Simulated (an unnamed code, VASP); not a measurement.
# VW (Cmmm): VASP beside the unnamed code

Aim: how closely do two programs agree when they are given the same cell, functional and k mesh? The cell is taken from a series of runs on this material, whose earlier steps may have relaxed, scaled, displaced or heated it; both programs get it as it stands.

Program: the unnamed code. Level of theory: plane waves, with VASP 6.6.1 beside it; PBEsol. Results are calculated unless marked as measured.

## (1) The structure

It takes space group Cmmm (No. 65, orthorhombic). Conventional cell: a = 3.090 Å, b = 4.439 Å, c = 4.271 Å, α = 90.00°, β = 90.00°, γ = 90.00°. Nearest to V lie 4 W at 2.64 Å and 4 V at 2.70 Å. W has 4 V at 2.64 Å and 4 W at 2.70 Å nearest. Farther neighbours are not listed.

Coordinates:

```cif
data_structure
_symmetry_space_group_name_H-M 'Cmmm'
_symmetry_Int_Tables_number 65
_cell_length_a 3.0901
_cell_length_b 4.4388
_cell_length_c 4.2714
_cell_angle_alpha 90.000
_cell_angle_beta 90.000
_cell_angle_gamma 90.000
_cell_volume 58.59
loop_
_atom_site_label
_atom_site_type_symbol
_atom_site_symmetry_multiplicity
_atom_site_Wyckoff_symbol
_atom_site_fract_x
_atom_site_fract_y
_atom_site_fract_z
_atom_site_occupancy
V1 V 2 a 0.00000 0.00000 0.00000 1
W1 W 2 c 0.50000 0.00000 0.50000 1
```

## (2) VASP: relaxation of cell and atoms, PBEsol

The relaxed volume is the usual yardstick between codes: in a stiff, nearly cubic crystal its relative difference is about their pressure difference at one cell divided by the bulk modulus.

Lines of VASP's logs that name or quote its potential files are left out.

File INCAR:

```
PREC = Accurate
ENCUT = 600
EDIFF = 1E-6
ISMEAR = -1
SIGMA = 0.05
LREAL = F
LASPH = T
NELM = 60
ALGO = Normal
ISIF = 3
LWAVE = F
LCHARG = F
GGA = PS
IBRION = 2
NSW = 80
EDIFFG = -0.01
```

File POSCAR:

```
VW
1.0
    1.5450453000     -2.2194217000      0.0000000000
    1.5450453000      2.2194217000      0.0000000000
    0.0000000000      0.0000000000      4.2714039000
V W
1 1
Direct
    0.0000000000      0.0000000000      0.0000000000
    0.5000000000      0.5000000000      0.5000000000
```

File KPOINTS:

```
Automatic mesh
0
Gamma
  15 15 9
```

The projector-augmented-wave data sets are V_sv and W_sv (PBE family, release 64).

The run is started by

```
mpirun -np 1 vasp_std > vasp.out
```

Numbers of over 12 decimals in the logs are rounded to 6 here.

Log:

```text
[banner, memory and clock lines left out]
POSCAR found type information on POSCAR V W
 POSCAR found :  2 types and       2 ions
|                                                                             |
|                                                                             |
|     You enforced a specific xc type in the INCAR file but a different       |
|     [... a line on the potential file left out ...]
|     I HOPE YOU KNOW WHAT YOU ARE DOING!                                     |
|                                                                             |

 LDA part: xc-table for (Slater+PW92), standard interpolation
 POSCAR, INCAR and KPOINTS ok, starting setup
 FFT: planning ... GRIDC
 FFT: planning ... GRID_SOFT
 FFT: planning ... GRID
 WAVECAR not read
 entering main loop
N       E                     dE             d eps       ncg     rms          rms(c)
DAV:   1     0.290947133018E+03    0.29095E+03   -0.17018E+04 10888   0.199E+03
DAV:   2    -0.141779950875E+02   -0.30513E+03   -0.30223E+03 11047   0.565E+02
DAV:   3    -0.260028549297E+02   -0.11825E+02   -0.11411E+02 14394   0.104E+02
DAV:   4    -0.261591338155E+02   -0.15628E+00   -0.15545E+00 12880   0.122E+01
DAV:   5    -0.261610624033E+02   -0.19286E-02   -0.19275E-02 15076   0.142E+00    0.296E+01
DAV:   6    -0.262755090067E+02   -0.11445E+00   -0.47447E+01 14118   0.536E+01    0.159E+01
DAV:   7    -0.244680788950E+02    0.18074E+01   -0.49561E+01 15408   0.425E+01    0.103E+01
DAV:   8    -0.235906825745E+02    0.87740E+00   -0.48077E+00 15162   0.152E+01    0.171E+00
DAV:   9    -0.235771945279E+02    0.13488E-01   -0.19667E-01 13886   0.363E+00    0.587E-01
DAV:  10    -0.235744812871E+02    0.27132E-02   -0.20175E-02 14531   0.201E+00    0.286E-01
DAV:  11    -0.235738863464E+02    0.59494E-03   -0.45006E-03 14910   0.829E-01    0.572E-02
DAV:  12    -0.235738774062E+02    0.89402E-05   -0.16052E-04 11787   0.142E-01    0.965E-03
DAV:  13    -0.235738760217E+02    0.13846E-05   -0.54582E-06 14147   0.260E-02    0.432E-03
DAV:  14    -0.235738756754E+02    0.34627E-06   -0.41200E-07  6261   0.768E-03
   1 F= -.23573876E+02 E0= -.23565902E+02  d E =-.235739E+02
[...]
2 F= -.23532705E+02 E0= -.23525721E+02  d E =0.411708E-01
[...]
3 F= -.23582319E+02 E0= -.23574653E+02  d E =-.844306E-02
[...]
4 F= -.23582322E+02 E0= -.23574662E+02  d E =-.844620E-02
[...]
5 F= -.23582318E+02 E0= -.23574664E+02  d E =-.844263E-02
[...]
6 F= -.23582329E+02 E0= -.23574662E+02  d E =-.105277E-04
       N       E                     dE             d eps       ncg     rms          rms(c)
DAV:   1    -0.235823392546E+02   -0.10248E-04   -0.27950E-04 10909   0.237E-01    0.327E-02
DAV:   2    -0.235823319375E+02    0.73171E-05   -0.42076E-05 13073   0.803E-02    0.111E-02
DAV:   3    -0.235823316709E+02    0.26661E-06   -0.48150E-05 13576   0.813E-02    0.137E-02
DAV:   4    -0.235823294411E+02    0.22298E-05   -0.15648E-05 12153   0.442E-02    0.445E-03
DAV:   5    -0.235823294815E+02   -0.40415E-07   -0.39411E-07  5530   0.945E-03
   7 F= -.23582329E+02 E0= -.23574665E+02  d E =-.111741E-04
[... lines that VASP prints between these steps are left out, but for these:]
 ZBRENT: interpolating
 ZBRENT: interpolating
 ZBRENT: accuracy reached
 reached required accuracy - stopping structural energy minimisation
```

Hardware: 1 MPI rank of an x86-64 processor (model not recorded), shared host.

OUTCAR, selected parts (step 2):

```text
 ion  position               nearest neighbor table
   1  0.000  0.000  0.000-   2 2.64   2 2.64   2 2.64   2 2.64   2 3.08   2 3.08   2 3.08   2 3.08

   2  0.500  0.500  0.500-   1 2.64   1 2.64   1 2.64   1 2.64   1 3.08   1 3.08   1 3.08   1 3.08

----------------------------------------------------------------------------------------

  volume of cell :      29.2942

  direct lattice vectors                    reciprocal lattice vectors
     1.545045300 -2.219421700  0.000000000     0.323615107 -0.225283911  0.000000000
     1.545045300  2.219421700  0.000000000     0.323615107  0.225283911  0.000000000
     0.000000000  0.000000000  4.271403900     0.000000000  0.000000000  0.234115065

 Following reciprocal coordinates:
            Coordinates               Weight
  0.000000  0.000000  0.000000      1.000000
  0.066667  0.000000  0.000000      4.000000
  0.133333  0.000000  0.000000      4.000000
  0.200000  0.000000  0.000000      4.000000
  0.266667  0.000000  0.000000      4.000000
  0.333333  0.000000  0.000000      4.000000
  0.400000 -0.000000  0.000000      4.000000
  0.466667  0.000000  0.000000      4.000000
  0.066667  0.066667  0.000000      2.000000
  0.133333  0.066667  0.000000      4.000000
  0.200000  0.066667  0.000000      4.000000
  0.266667  0.066667  0.000000      4.000000
  0.333333  0.066667  0.000000      4.000000
  0.400000  0.066667  0.000000      4.000000
  0.466667  0.066667  0.000000      4.000000
 -0.466667  0.066667  0.000000      4.000000
 -0.400000  0.066667  0.000000      4.000000
 -0.333333  0.066667  0.000000      4.000000
 -0.266667  0.066667  0.000000      4.000000
 -0.200000  0.066667  0.000000      4.000000
 -0.133333  0.066667  0.000000      4.000000
 -0.066667  0.066667  0.000000      2.000000
  0.133333  0.133333  0.000000      2.000000
  0.200000  0.133333  0.000000      4.000000
 [... further k-points ...]
[...]
3     -27.4671      2.00000
      4     -27.2462      2.00000
      5     -27.1267      2.00000
      6     -26.7936      2.00000
      7     -26.7920      2.00000
      8     -26.6299      2.00000
      9       5.5502      2.00000
     10       7.5755      2.00000
     11       8.3578      2.00000
     12       9.0294      2.00000
     13       9.7361      2.00000
     14       9.9029      1.99991
     15      11.6009      0.00000
     16      12.7972      0.00000
     17      13.5494      0.00000

 k-point    14 :       0.4000    0.0667    0.0000
  band No.  band energies     occupation
      1     -62.7884      2.00000
      2     -52.9965      2.00000
      3     -27.6176      2.00000
      4     -27.2003      2.00000
      5     -27.1096      2.00000
      6     -26.9035      2.00000
      7     -26.7881      2.00000
      8     -26.6409      2.00000
      9       5.9739      2.00000
     10       7.8626      2.00000
     11       7.9505      2.00000
     12       9.0882      2.00000
     13       9.4509      2.00000
     14       9.9423      1.99981
     15      11.8058      0.00000
     16      12.9496      0.00000
     17      13.4430      0.00000

 k-point    15 :       0.4667    0.0667    0.0000
  band No.  band energies     occupation
      1     -62.7820      2.00000
      2     -52.9916      2.00000
      3     -27.6952      2.00000
      4     -27.2375      2.00000
      5     -27.0311      2.00000
      6     -26.9679      2.00000
      7     -26.7804      2.00000
      8     -26.6399      2.00000
      9       6.1409      2.00000
     10       7.7365      2.00000
     11       8.2015      2.00000
     12       8.7893      2.00000
     13       9.2810      2.00000
     14       9.8967      1.99992
     15      12.0657      0.00000
     16      13.0294      0.00000
     17      13.3602      0.00000

 k-point    16 :      -0.4667    0.0667    0.0000
  band No.  band energies     occupation
      1     -62.7832      2.00000
      2     -52.9925      2.00000
      3     -27.6854      2.00000
      4     -27.2338      2.00000
      5     -27.1553      2.00000
      6     -26.8446      2.00000
      7     -26.7735      2.00000
      8     -26.6261      2.00000
      9       6.1351      2.00000
     10       7.7327      2.00000
     11       8.1076      2.00000
     12       8.6824      2.00000
     13       9.2424      2.00000
     14       9.6128      2.00000
     15      12.2903      0.00000
     16      13.0755      0.00000
     17      13.4035      0.00000

 [... further k-points ...]

------------------------ aborting loop because EDIFF is reached ----------------------------------------

  FORCE on cell =-STRESS in cart. coord.  units (eV):
  Direction    XX          YY          ZZ          XY          YZ          ZX
  --------------------------------------------------------------------------------------
  augment   138.49729   138.39436   139.01867    -0.00000     0.00000     0.00000
  -------------------------------------------------------------------------------------
  Total       -0.0122690     -0.0179388     -0.0043881      0.0000000      0.0000000      0.0000000
  in kB       -0.6838076     -0.9998169     -0.2445670      0.0000000      0.0000000      0.0000000
  external PRESSURE =      -0.6427305 kB  Pullay stress =       0.0000000 kB

 VOLUME and BASIS-vectors are now :
 -----------------------------------------------------------------------------
  energy-cutoff  :      600.00
  volume of cell :       28.75
      direct lattice vectors                 reciprocal lattice vectors
     1.535224568 -2.204097457  0.000000000     0.325685252 -0.226850223  0.000000000
     1.535224568  2.204097457  0.000000000     0.325685252  0.226850223  0.000000000
     0.000000000  0.000000000  4.247679882     0.000000000  0.000000000  0.235422637

 POSITION                                       TOTAL-FORCE (eV/Angst)
 -----------------------------------------------------------------------------------
      0.00000      0.00000      0.00000         0.000000      0.000000      0.000000
      1.53522      0.00000      2.12384         0.000000      0.000000      0.000000
 -----------------------------------------------------------------------------------
    total drift:                                0.000000      0.000000     -0.000000

  FREE ENERGIE OF THE ION-ELECTRON SYSTEM (eV)
  ---------------------------------------------------
  free  energy   TOTEN  =       -23.5823294815 eV

  energy  without entropy=      -23.5670013308  energy(sigma->0) =      -23.57466541

 reached required accuracy - stopping structural energy minimisation

[... 8 further parts left out ...]
```

## (3) the unnamed code: relaxation of cell and atoms, PBEsol

The unnamed code runs on its PAW soft_1 files.

The same cell, functional, mesh and smearing now go to the unnamed code.

File input.yaml:

```yaml
crystal:
  lattice:
    - [1.5450453, -2.2194217, 0.0]
    - [1.5450453, 2.2194217, 0.0]
    - [0.0, 0.0, 4.2714039]
  atoms:
    - { symbol: V, position: [0.0, 0.0, 0.0] }
    - { symbol: W, position: [0.5, 0.5, 0.5] }
basis:
  ecutwfc: 420
  xc_grid: 2
hamiltonian:
  xc: pbesol
  pseudopotentials: { kind: paw, paw: { folder: soft_1 }, xc_functional: pbe }
kpoints:
  mp_grid: { grid: [15, 15, 9] }
scf:
  occupations: { method: fermi_dirac, width: 0.05 }
  max_iter: 150
output:
  forces: true
  stress: true
relax:
  f_tol: 0.01
  max_steps: 60
  cell: {}
checkpoint:
  write: "../pbesol.run"
  compress: false
  write_wavefunctions: false
  write_every: 100000
```

The run is started by

```
dft run input.yaml --threads 4 --pin off --max-ram 7536MiB --backend cpu --events-out ev --progress --plain --runs-dir out
```

Log:

```text
Engine: dft, aarch64-unknown-linux-gnu
Pseudopotentials: kind: paw
Pseudopotential: V, paw, valence charge 13, recommended cutoff 420 eV (normal), soft_1/V.paw
Pseudopotential: W, paw, valence charge 14, recommended cutoff 420 eV (normal), soft_1/W.paw
Functional definition: PBEsol
  exchange = pbesol_x
  correlation = pbesol_c
Crystal: 2 atoms, lattice volume = 29.294 Å³
Basis set: ecut = 420 eV, 597 PW (Γ), exchange–correlation on 40×40×60 points (8 copies of the dense FFT grid, shifted against one another)
Bands: 18, of which v1, the nominal top of the filled ones, is band 14 counted from 1 (13 counted from 0)
Symmetry: 8 space group operations
Space group: Cmmm (ITA 65), of the structure as read, at distance tolerance 3.1e-5 Å
k-points: 320 of 2025
Non-local potential: V, projectors of the file, l = 0: 3, l = 1: 2, l = 2: 3, l = 3: 1
Non-local potential: W, projectors of the file, l = 0: 3, l = 1: 2, l = 2: 2, l = 3: 1
PAW form: soft (Blöchl's): semilocal exchange-correlation on the pseudo side does not see the compensation charge
PAW frozen core: V, regenerated for the run's functional, and the local potential with it (the file was generated under x = pbe(κ = 0.804, μ = 0.219515), c = pbe(β = 0.066725))
PAW frozen core: W, regenerated for the run's functional, and the local potential with it (the file was generated under x = pbe(κ = 0.804, μ = 0.219515), c = pbe(β = 0.066725))
PAW one-centre angular grid: V, 590 points (default); XC on 64 Gauss nodes
PAW one-centre angular grid: W, 590 points (default); XC on 64 Gauss nodes
Initial density: superposition of atomic densities (chi_scale 0.1, normalization cell, long waves kept (reshape's long-wave potential 0.00 eV rms))
Initial wavefunctions: pseudopotential atomic-orbital guess
Functional: x = pbesol(κ = 0.804, μ = 0.123457), c = pbesol(β = 0.046)
SCF iter   1: F=—  HF=-13146.343096 eV  |F-HF|=—  |Δ(HF+E_count)|=         —  Δρ=2.20e-1  dr2=3.47e1  ethr=3.10e-3  ⟨swp⟩=4.5  Hψ=23126  notcnv=0
preconditioner: auto → none  [metal: Δε(μ)=0.003 eV  Ē_g=4.705 eV  σ=0.050 eV  W_gap=0.02  n_scr=6 (ndim 8)  ℏωp=22.8 eV  f_vac=0.000  D(μ)=2.09/eV (n_scr^D=22)  sad-step TF]
SCF iter   2: F=—  HF=-13145.808280 eV  |F-HF|=—  |Δ(HF+E_count)|=   5.35e-1  Δρ=2.33e-1  dr2=3.45e1  ethr=3.10e-3  ⟨swp⟩=2.2  Hψ=11359  notcnv=0  defer=22
SCF iter   3: F=—  HF=-13143.332526 eV  |F-HF|=—  |Δ(HF+E_count)|=    2.48e0  Δρ=8.91e-2  dr2=3.13e0  ethr=3.10e-3  ⟨swp⟩=3.0  Hψ=11194  notcnv=0  defer=21
SCF iter   4: F=—  HF=-13143.035098 eV  |F-HF|=—  |Δ(HF+E_count)|=   2.97e-1  Δρ=1.88e-2  dr2=2.07e-1  ethr=3.10e-3  ⟨swp⟩=2.9  Hψ=12039  notcnv=0  defer=29
SCF iter   5: F=—  HF=-13143.010841 eV  |F-HF|=—  |Δ(HF+E_count)|=   2.43e-2  Δρ=5.44e-3  dr2=8.96e-3  ethr=7.68e-4  ⟨swp⟩=1.9  Hψ=6452  notcnv=0  defer=30
SCF iter   6: F=—  HF=-13143.009680 eV  |F-HF|=—  |Δ(HF+E_count)|=   1.16e-3  Δρ=8.02e-4  dr2=1.41e-4  ethr=3.32e-5  ⟨swp⟩=2.1  Hψ=8736  notcnv=0  defer=31
SCF iter   7: F=—  HF=-13143.009627 eV  |F-HF|=—  |Δ(HF+E_count)|=   5.31e-5  Δρ=1.57e-4  dr2=7.66e-6  ethr=5.24e-7  ⟨swp⟩=2.3  Hψ=8365  notcnv=0  defer=31
SCF iter   8: F=—  HF=-13143.009640 eV  |F-HF|=—  |Δ(HF+E_count)|=   1.27e-5  Δρ=1.71e-5  dr2=4.59e-8  ethr=3.70e-10  ⟨swp⟩=3.2  Hψ=21078  notcnv=0
SCF iter   9: F=-13143.009640 eV  HF=-13143.009640 eV  |F-HF|=1.06e-9  |Δ(HF+E_count)|=   8.39e-9  Δρ=2.85e-6  dr2=1.36e-9  ethr=1.70e-10  ⟨swp⟩=2.0  Hψ=18168  notcnv=0
SCF 1 converged in 9 iterations: F = -13143.009640 eV  dr2 = 1.36e-9
  greatest PAW one-centre occupation: 1.000 electrons in one spin orbital (limit 2), on the V atom at site 0 (counted from 0), in its partial waves of l = 0
relax step   1: F+E_penalty+E_count = -13143.00963969 eV  Δ(F+E_penalty+E_count) = +0.000e0 eV  max|allowed force component| = 3.136e-29 eV/Å  Δτ_max = 0.0000 Å  P = -5.193 GPa  Ω = 29.294 Å³  (9 SCF iters, dr2 threshold 1.00e-7 eV, accepted)
[...]
relax step   2: F+E_penalty+E_count = -13143.00451952 eV  Δ(F+E_penalty+E_count) = +5.120e-3 eV  max|allowed force component| = 3.057e-30 eV/Å  Δτ_max = 0.0000 Å  P = +7.107 GPa  Ω = 27.965 Å³  energy of the carried Pulay correction = +1.055e-3 eV  (6 SCF iters, dr2 threshold 2.00e-7 eV, rejected (line search))
[...]
relax step   3: F+E_penalty+E_count = -13143.02003575 eV  Δ(F+E_penalty+E_count) = -1.040e-2 eV  max|allowed force component| = 1.262e-29 eV/Å  Δτ_max = 0.0000 Å  P = -0.229 GPa  Ω = 28.719 Å³  energy of the carried Pulay correction = +4.504e-4 eV  (7 SCF iters, accepted)
[...]
relax step   4: F+E_penalty+E_count = -13143.02007515 eV  Δ(F+E_penalty+E_count) = -3.940e-5 eV  max|allowed force component| = 6.691e-29 eV/Å  Δτ_max = 0.0000 Å  P = +0.002 GPa  Ω = 28.694 Å³  energy of the carried Pulay correction = +4.705e-4 eV  (6 SCF iters, dr2 threshold 1.75e-7 eV, accepted)
[...]
relax step   5: F+E_penalty+E_count = -13143.01960260 eV  Δ(F+E_penalty+E_count) = +4.725e-4 eV  max|allowed force component| = 7.312e-29 eV/Å  Δτ_max = 0.0000 Å  P = -0.002 GPa  Ω = 28.694 Å³  stress off target by 4.53e-2 GPa  SCF on the basis re-selected at this cell (its energy is not comparable with the rows above)  (6 SCF iters)
basis re-selected at this cell: Δ(F+E_penalty+E_count) = +4.725e-4 eV, ΔP = -0.004 GPa vs the last step (what re-selecting the basis moved, of the pressure what is left beyond the Pulay correction that the steps carried, after the strain that the cell walked since its last selection, with what the two solves' SCF thresholds leave and, on support functions, any second-order correction that the steps lacked; it is no measure of the basis error at this ecutwfc). The dense FFT grid was sized anew with the basis: this SCF ran on 18×18×30 points, the steps before it on 20×20×30, so part of this shift can come from that change (see relax.cell in the input reference). [rest of the remark cut]
SCF converged after 6 iterations
Free energy (F): -13143.019603 eV
Harris-Foulkes:  -13143.019603 eV  (|F-HF|=7.28e-12)
Internal energy: -13143.004371 eV  (E = F + TS)
E sigma→0 (E₀):  -13143.011987 eV
Entropy (-TS):   -0.015231 eV (-7.616 meV/atom)
Fermi energy:    19.711663 eV
--- Per-component energies (eV) ---
  E_band       = -215.438097
  E_kinetic    = 719.700932
  E_local      = -1500.119976  (includes V_loc(G=0)·N_el)
  E_nonlocal   = 60.068134
  E_hartree    = 629.412399
  E_xc         = -381.162456
  E_vxc        = -377.564725  (∫ρ·V_xc dr)
  E_paw        = -9550.250119  (= ΣΔE_a)
  E_vpaw       = -376.348482  (= ΣTr[D̂ρ^β])
  E_aug_tail   = 0.001218  (compensation charges beyond the density's cutoff)
  E_ewald      = -3121.026040
  E_core_change = 0.371537  (= ΣΔE_core)
  E_smearing   = -0.015231  (= −TS)
  E_closure    = -0.000000  (closes the sum)
  Σ components = -13143.019603   (vs F -13143.019603, Δ=0.00e0)
--- Forces (eV/Å), atoms counted from 1 ---
  atom   1  V      0.00000000     0.00000000     0.00000000
  atom   2  W     -0.00000000     0.00000000     0.00000000
  max |Σ_I F_I| component: 9.99e-29 eV/Å
--- Stress (GPa, compression-positive) ---
        0.007259       0.000000       0.000000
        0.000000       0.030581      -0.000000
        0.000000      -0.000000      -0.045267
  P = ⅓ Tr σ = -0.0025 GPa (-0.025 kbar)
--- Relaxed structure (4 steps of the walk, 3 accepted, 1 SCFs on fresh bases) ---
  F+E_penalty+E_count = -13143.01960260 eV   max|allowed force component| = 7.312e-29 eV/Å   (the final SCF, on the basis selected at the relaxed cell)
  cell:  # Å, volume = 28.6937 Å³
    - [1.534034, -2.201756, 0]
    - [1.534034, 2.201756, 0]
    - [0, 0.0, 4.247679]
  atoms:
    - { symbol: V, position: [0, 0, 0] }
    - { symbol: W, position: [0.5, 0.5, 0.500000] }
```

It took 11 s on 4 threads of Arm Neoverse V2, shared host; peak memory 0.46 GiB.

Reading the cycles: dr2 is the Hartree energy of the density residual (eV), the measure of convergence; HF is the Harris–Foulkes estimate of the energy, which meets the free energy F at convergence.

## (4) Comparison

Known differences besides the potentials themselves: the cutoff is 420 eV in the unnamed code and 600 eV in VASP; the unnamed code makes its cores anew for this functional, VASP keeps those of its PBE data sets; the unnamed code adds a Pulay correction to the stress that steers its cell, VASP none. Total energies have different zeros and are not compared.

The two programs side by side:

```csv
quantity,unnamed code,VASP,difference
volume (Å³),28.69,28.75,-0.18 %
"edge a after relaxation, in the typed setting (Å)",2.683,2.686,-0.10 %
"edge c after relaxation, in the typed setting (Å)",4.248,4.248,+0.00 %
```

## (5) Summary of results

```yaml
difference_in_volume_relaxation_of_cell_and_atoms_pbesol: -0.18 %
```

The difference in volume is -0.18 % (relaxation of cell and atoms, PBEsol), within the 1.2 % picked in this series as the mark of a large difference, as far as the stopping tolerances let one tell. How closely two codes agree says nothing of how well the functional describes the real material.

[Lines on the potential files, build, host, timing and source positions are cut from VASP's logs without a mark.]

[Logs are printed without paths, hosts, clocks, repeated set-up lines and the standing remarks that a program may print on its own settings, such as how far it seeks lower states.]

[Hosts, paths, dates, database ids (printed as entryN), source tags and the programs' standing remarks are cut or masked in the printed files.]

[VASP runs that did not converge can be left out without a line of their own.]
